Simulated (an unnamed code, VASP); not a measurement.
# Cross-check of ZrS3 between VASP and the unnamed code, part 2 of 2

Aim: how closely do two programs agree when they are given the same cell, functional and k mesh? The structure shown is the start of the unnamed-code relaxation below; VASP solves that cell, so the two are compared at the walk's first step.

VASP 6.6.1 and the unnamed code.

So far: The structure; the unnamed code: relaxation, PBEsol with D3(BJ).

### Step 3. VASP: single point, PBEsol with D3(BJ), start cell

Level of this step: PBEsol with D3(BJ); plane waves and PAW (S, Zr_sv) (VASP).

The same cell, functional, mesh and smearing now go to VASP, with its own data sets.

Lines of VASP's logs that name or quote its potential files are left out.

Input file INCAR:

```
SYSTEM = ZrS3
PREC = Accurate
ENCUT = 400
EDIFF = 1E-06
NELM = 120
ISMEAR = -1
SIGMA = 0.02
LREAL = .FALSE.
ALGO = Normal
GGA = PS
IVDW = 12
NBANDS = 38
LASPH = .TRUE.
LORBIT = 11
LWAVE = .FALSE.
LCHARG = .FALSE.
ISIF = 2
GGA_COMPAT = .FALSE.
EFERMI = MIDGAP
KPAR = 2
```

Input file POSCAR:

```
ZrS3
1.0
    5.1784840000      0.0000000000      0.0000000000
    0.0000000000      3.6516250000      0.0000000000
    0.0000000000      0.0000000000     20.9120110000
S Zr
6 2
Direct
    0.9366449718      0.2500000000      0.6413544350
    0.3343582794      0.2500000000      0.6412315391
    0.6352964496      0.7500000000      0.5230261212
    0.1352508766      0.2500000000      0.4769738788
    0.4361890468      0.7500000000      0.3587684609
    0.8339023544      0.7500000000      0.3586455650
    0.1352042412      0.7500000000      0.5662020740
    0.6353430850      0.2500000000      0.4337979260
```

Input file KPOINTS:

```
Automatic mesh
0
Gamma
4 6 1
0 0 0
```

PAW data sets: S and Zr_sv (PBE family, release 64).

Run with:

```console
> mpirun -np 2 vasp_std
```

Numbers of over 12 decimals in the logs are rounded to 6 here.

What it wrote:

```text
[banner, memory and clock lines left out]
running    2 mpi-ranks, on    1 nodes
 distrk:  each k-point on    1 cores,    2 groups
 distr:  one band on    1 cores,    1 groups

 POSCAR found type information on POSCAR S Zr
 POSCAR found :  2 types and       8 ions
|                                                                             |
|               ----> ADVICE to this user running VASP <----                  |
|                                                                             |
|     You enforced a specific xc type in the INCAR file but a different       |
|     [... a line on the potential file left out ...]
|     I HOPE YOU KNOW WHAT YOU ARE DOING!                                     |
|                                                                             |

 LDA part: xc-table for (Slater+PW92), standard interpolation
 POSCAR, INCAR and KPOINTS ok, starting setup
 FFT: planning ... GRIDC
 FFT: planning ... GRID_SOFT
 FFT: planning ... GRID
 WAVECAR not read
 entering main loop
       N       E                     dE             d eps       ncg     rms          rms(c)
DAV:   1     0.484973741474E+03    0.48497E+03   -0.23218E+04  1056   0.106E+03
DAV:   2    -0.212122333093E+01   -0.48709E+03   -0.47668E+03  1252   0.284E+02
DAV:   3    -0.548325133564E+02   -0.52711E+02   -0.52299E+02  1248   0.890E+01
DAV:   4    -0.580563103132E+02   -0.32238E+01   -0.32135E+01  1576   0.205E+01
DAV:   5    -0.581609653254E+02   -0.10466E+00   -0.10463E+00  1352   0.279E+00    0.277E+01
DAV:   6    -0.548459627396E+02    0.33150E+01   -0.10620E+01  1064   0.137E+01    0.134E+01
DAV:   7    -0.546698706007E+02    0.17609E+00   -0.17379E+00  1442   0.532E+00    0.454E+00
DAV:   8    -0.546730953823E+02   -0.32248E-02   -0.19506E-01  1170   0.200E+00    0.140E+00
DAV:   9    -0.546681290153E+02    0.49664E-02   -0.20534E-02  1362   0.650E-01    0.830E-01
DAV:  10    -0.546667062492E+02    0.14228E-02   -0.59189E-03  1218   0.353E-01    0.194E-01
DAV:  11    -0.546666668037E+02    0.39446E-04   -0.66512E-04  1178   0.107E-01    0.467E-02
DAV:  12    -0.546667254595E+02   -0.58656E-04   -0.19054E-04  1192   0.473E-02    0.465E-02
DAV:  13    -0.546668859504E+02   -0.16049E-03   -0.18956E-04  1120   0.427E-02    0.253E-02
DAV:  14    -0.546669795616E+02   -0.93611E-04   -0.35488E-05  1136   0.213E-02    0.130E-02
DAV:  15    -0.546671779464E+02   -0.19838E-03   -0.20878E-05  1002   0.170E-02    0.952E-03
DAV:  16    -0.546672047332E+02   -0.26787E-04   -0.14458E-05  1010   0.109E-02    0.562E-03
DAV:  17    -0.546672281648E+02   -0.23432E-04   -0.20863E-06   922   0.465E-03    0.452E-03
DAV:  18    -0.546672475775E+02   -0.19413E-04   -0.86110E-07   794   0.318E-03    0.195E-03
DAV:  19    -0.546672592971E+02   -0.11720E-04   -0.22224E-06   914   0.297E-03    0.162E-03
DAV:  20    -0.546672761724E+02   -0.16875E-04   -0.28305E-07   770   0.141E-03    0.153E-03
DAV:  21    -0.546672860735E+02   -0.99011E-05   -0.17494E-07   708   0.986E-04    0.428E-04
DAV:  22    -0.546672933624E+02   -0.72889E-05   -0.34756E-07   770   0.108E-03    0.522E-04
DAV:  23    -0.546672942826E+02   -0.92021E-06   -0.37914E-08   674   0.478E-04
   1 F= -.56594981E+02 E0= -.56594981E+02  d E =-.177395E-12
```

From OUTCAR (step 3):

```text
ion  position               nearest neighbor table
   1  0.937  0.250  0.641-   2 2.06   7 2.62   7 2.62
   2  0.334  0.250  0.641-   1 2.06   7 2.62   7 2.62
   3  0.635  0.750  0.523-   8 2.61   8 2.61   7 2.74   7 2.74
   4  0.135  0.250  0.477-   7 2.61   7 2.61   8 2.74   8 2.74
   5  0.436  0.750  0.359-   6 2.06   8 2.62   8 2.62
   6  0.834  0.750  0.359-   5 2.06   8 2.62   8 2.62
   7  0.135  0.750  0.566-   4 2.61   4 2.61   2 2.62   2 2.62   1 2.62   1 2.62   3 2.74   3 2.74

  LATTYP: Found a simple orthorhombic cell.
 ALAT       =     3.6516250000
 B/A-ratio  =     1.4181313799
 C/A-ratio  =     5.7267684935

 Subroutine GETGRP returns: Found  4 space group operations
 (whereof  1 operations were pure point group operations)

The static configuration has the point symmetry C_1 .
 The point group associated with its full space group is C_2h.

 Found     12 irreducible k-points:

   k-points           NKPTS =     12   k-points in BZ     NKDIM =     12   number of bands    NBANDS=     38

   dimension x,y,z NGX =    36 NGY =   24 NGZ =  140
   dimension x,y,z NGXF=    72 NGYF=   48 NGZF=  280

   ENCUT  =  400.0 eV  29.40 Ry    5.42 a.u.   8.44  5.95 34.10*2*pi/ulx,y,z

   NELECT =      60.0000    total number of electrons

 k-points in reciprocal lattice and weights: Automatic mesh
   0.00000000  0.00000000  0.00000000       0.042
   0.25000000  0.00000000  0.00000000       0.083
   0.50000000  0.00000000  0.00000000       0.042
   0.00000000  0.16666667  0.00000000       0.083
   0.25000000  0.16666667  0.00000000       0.167
   0.50000000  0.16666667  0.00000000       0.083
   0.00000000  0.33333333  0.00000000       0.083
   0.25000000  0.33333333  0.00000000       0.167
   0.50000000  0.33333333  0.00000000       0.083
   0.00000000  0.50000000  0.00000000       0.042
   0.25000000  0.50000000  0.00000000       0.083
   0.50000000  0.50000000  0.00000000       0.042

 average (electrostatic) potential at core
       1 -92.6177       2 -92.6184       3 -91.7196       4 -91.7196       5 -92.6183
       6 -92.6177       7 -84.5808       8 -84.5808

 E-fermi :  -0.7754

 k-point     1 :       0.0000    0.0000    0.0000
  band No.  band energies     occupation
    ...
     26      -1.7517      2.00000
     27      -1.6312      2.00000
     28      -1.6297      2.00000
     29      -1.4442      2.00000
     30      -1.3349      2.00000
     31      -0.2227      0.00000
     32       0.2710      0.00000
     33       2.0352      0.00000
     34       2.1453      0.00000
     35       2.3550      0.00000
    ...

 k-point     2 :       0.2500    0.0000    0.0000
  band No.  band energies     occupation
    ...
     26      -2.3079      2.00000
     27      -1.7230      2.00000
     28      -1.7038      2.00000
     29      -1.6098      2.00000
     30      -1.3280      2.00000
     31       0.0105      0.00000
     32       0.2709      0.00000
     33       1.2656      0.00000
     34       1.6777      0.00000
     35       1.9970      0.00000
    ...

 k-point     3 :       0.5000    0.0000    0.0000
  band No.  band energies     occupation
    ...
     26      -2.8761      2.00000
     27      -1.8590      2.00000
     28      -1.8586      2.00000
     29      -1.5033      2.00000
     30      -1.5013      2.00000
     31       0.1774      0.00000
     32       0.1782      0.00000
     33       0.4939      0.00000
     34       0.4945      0.00000
     35       1.6212      0.00000
    ...

 Edisp (eV)   -1.92769

  Total      -4.20241    -5.25895    -3.46351     0.00000     0.00000    -0.00571
  in kB     -17.02646   -21.30713   -14.03275     0.00000     0.00000    -0.02312
  external pressure =      -17.46 kB  Pullay stress =        0.00 kB

  energy-cutoff  :      400.00
  volume of cell :      395.44
      direct lattice vectors                 reciprocal lattice vectors
     5.178484000  0.000000000  0.000000000     0.193106708  0.000000000  0.000000000
     0.000000000  3.651625000  0.000000000     0.000000000  0.273850683  0.000000000
     0.000000000  0.000000000 20.912011000     0.000000000  0.000000000  0.047819409

 POSITION                                       TOTAL-FORCE (eV/Angst)
 -----------------------------------------------------------------------------------
      4.85040      0.91291     13.41201        -0.152186     -0.000000     -0.257384
      1.73147      0.91291     13.40944         0.149542     -0.000000     -0.256733
      3.28987      2.73872     10.93753        -0.000914     -0.000000     -0.023626
      0.70039      0.91291      9.97448         0.000914     -0.000000      0.023626
      2.25880      2.73872      7.50257        -0.149542     -0.000000      0.256733
      4.31835      2.73872      7.50000         0.152186     -0.000000      0.257384
      0.70015      2.73872     11.84042         0.004172      0.000000     -0.104763
      3.29011      0.91291      9.07159        -0.004172     -0.000000      0.104763
 -----------------------------------------------------------------------------------
    total drift:                                0.000023     -0.000000      0.000005

  FREE ENERGIE OF THE ION-ELECTRON SYSTEM (eV)
  ---------------------------------------------------
  free  energy   TOTEN  =       -56.5949806553 eV

  energy  without entropy=      -56.5949806553  energy(sigma->0) =      -56.59498066

 total charge
# of ion       s       p       d       tot
------------------------------------------
    1        1.360   2.307   0.000   3.668
    2        1.360   2.307   0.000   3.668
    3        1.320   2.410   0.000   3.730
    4        1.320   2.410   0.000   3.730
    5        1.360   2.307   0.000   3.668
    6        1.360   2.307   0.000   3.668
    7        2.153   6.000   1.521   9.674
    8        2.153   6.000   1.521   9.674
--------------------------------------------------
tot         12.386  26.050   3.042  41.478

[... 3 further parts left out ...]
```

### Step 4. Comparison

Known differences besides the potentials themselves: the cutoff is 420 eV in the unnamed code and 400 eV in VASP; the unnamed code makes its cores anew for this functional, VASP keeps those of its PBE data sets. Total energies have different zeros and are not compared.

Forces (eV/Å; atoms numbered as in POSCAR):

```csv
atom,"unnamed code x, y, z","VASP x, y, z"
S1,"-0.256, 0.000, -0.266","-0.152, 0.000, -0.257"
S2,"0.254, 0.000, -0.266","0.150, 0.000, -0.257"
S3,"-0.001, 0.000, -0.029","-0.001, 0.000, -0.024"
S4,"0.001, 0.000, 0.029","0.001, 0.000, 0.024"
S5,"-0.254, 0.000, 0.266","-0.150, 0.000, 0.257"
S6,"0.256, 0.000, 0.266","0.152, 0.000, 0.257"
Zr7,"0.004, 0.000, -0.104","0.004, 0.000, -0.105"
Zr8,"-0.004, 0.000, 0.104","-0.004, 0.000, 0.105"
```

The forces differ by 43 meV/Å r.m.s., which is 34.1 % of the r.m.s. force of 0.126 eV/Å (both taken over all components). Where the cell holds vacuum, a pressure given here is an average over it and none of the material.

### Step 5. Outcome

```
r.m.s. force difference (single point, PBEsol with D3(BJ), start cell) : 43 meV/Å
```

What this shows: The r.m.s. force difference is 43 meV/Å (single point, PBEsol with D3(BJ), start cell), beyond the 12 meV/Å picked in this series as the mark of a large difference. What causes the difference of the single point, PBEsol with D3(BJ), start cell pair stays open here. How closely two codes agree says nothing of how well the functional describes the real material.

[Lines on the potential files, build, host, timing and source positions are cut from VASP's logs without a mark.]

[Logs are printed without paths, hosts, clocks, repeated set-up lines and the standing remarks that a program may print on its own settings, such as how far it seeks lower states.]

[Hosts, paths, dates, database ids (printed as entryN), source tags and the programs' standing remarks are cut or masked in the printed files.]

[VASP runs that did not converge can be left out without a line of their own.]
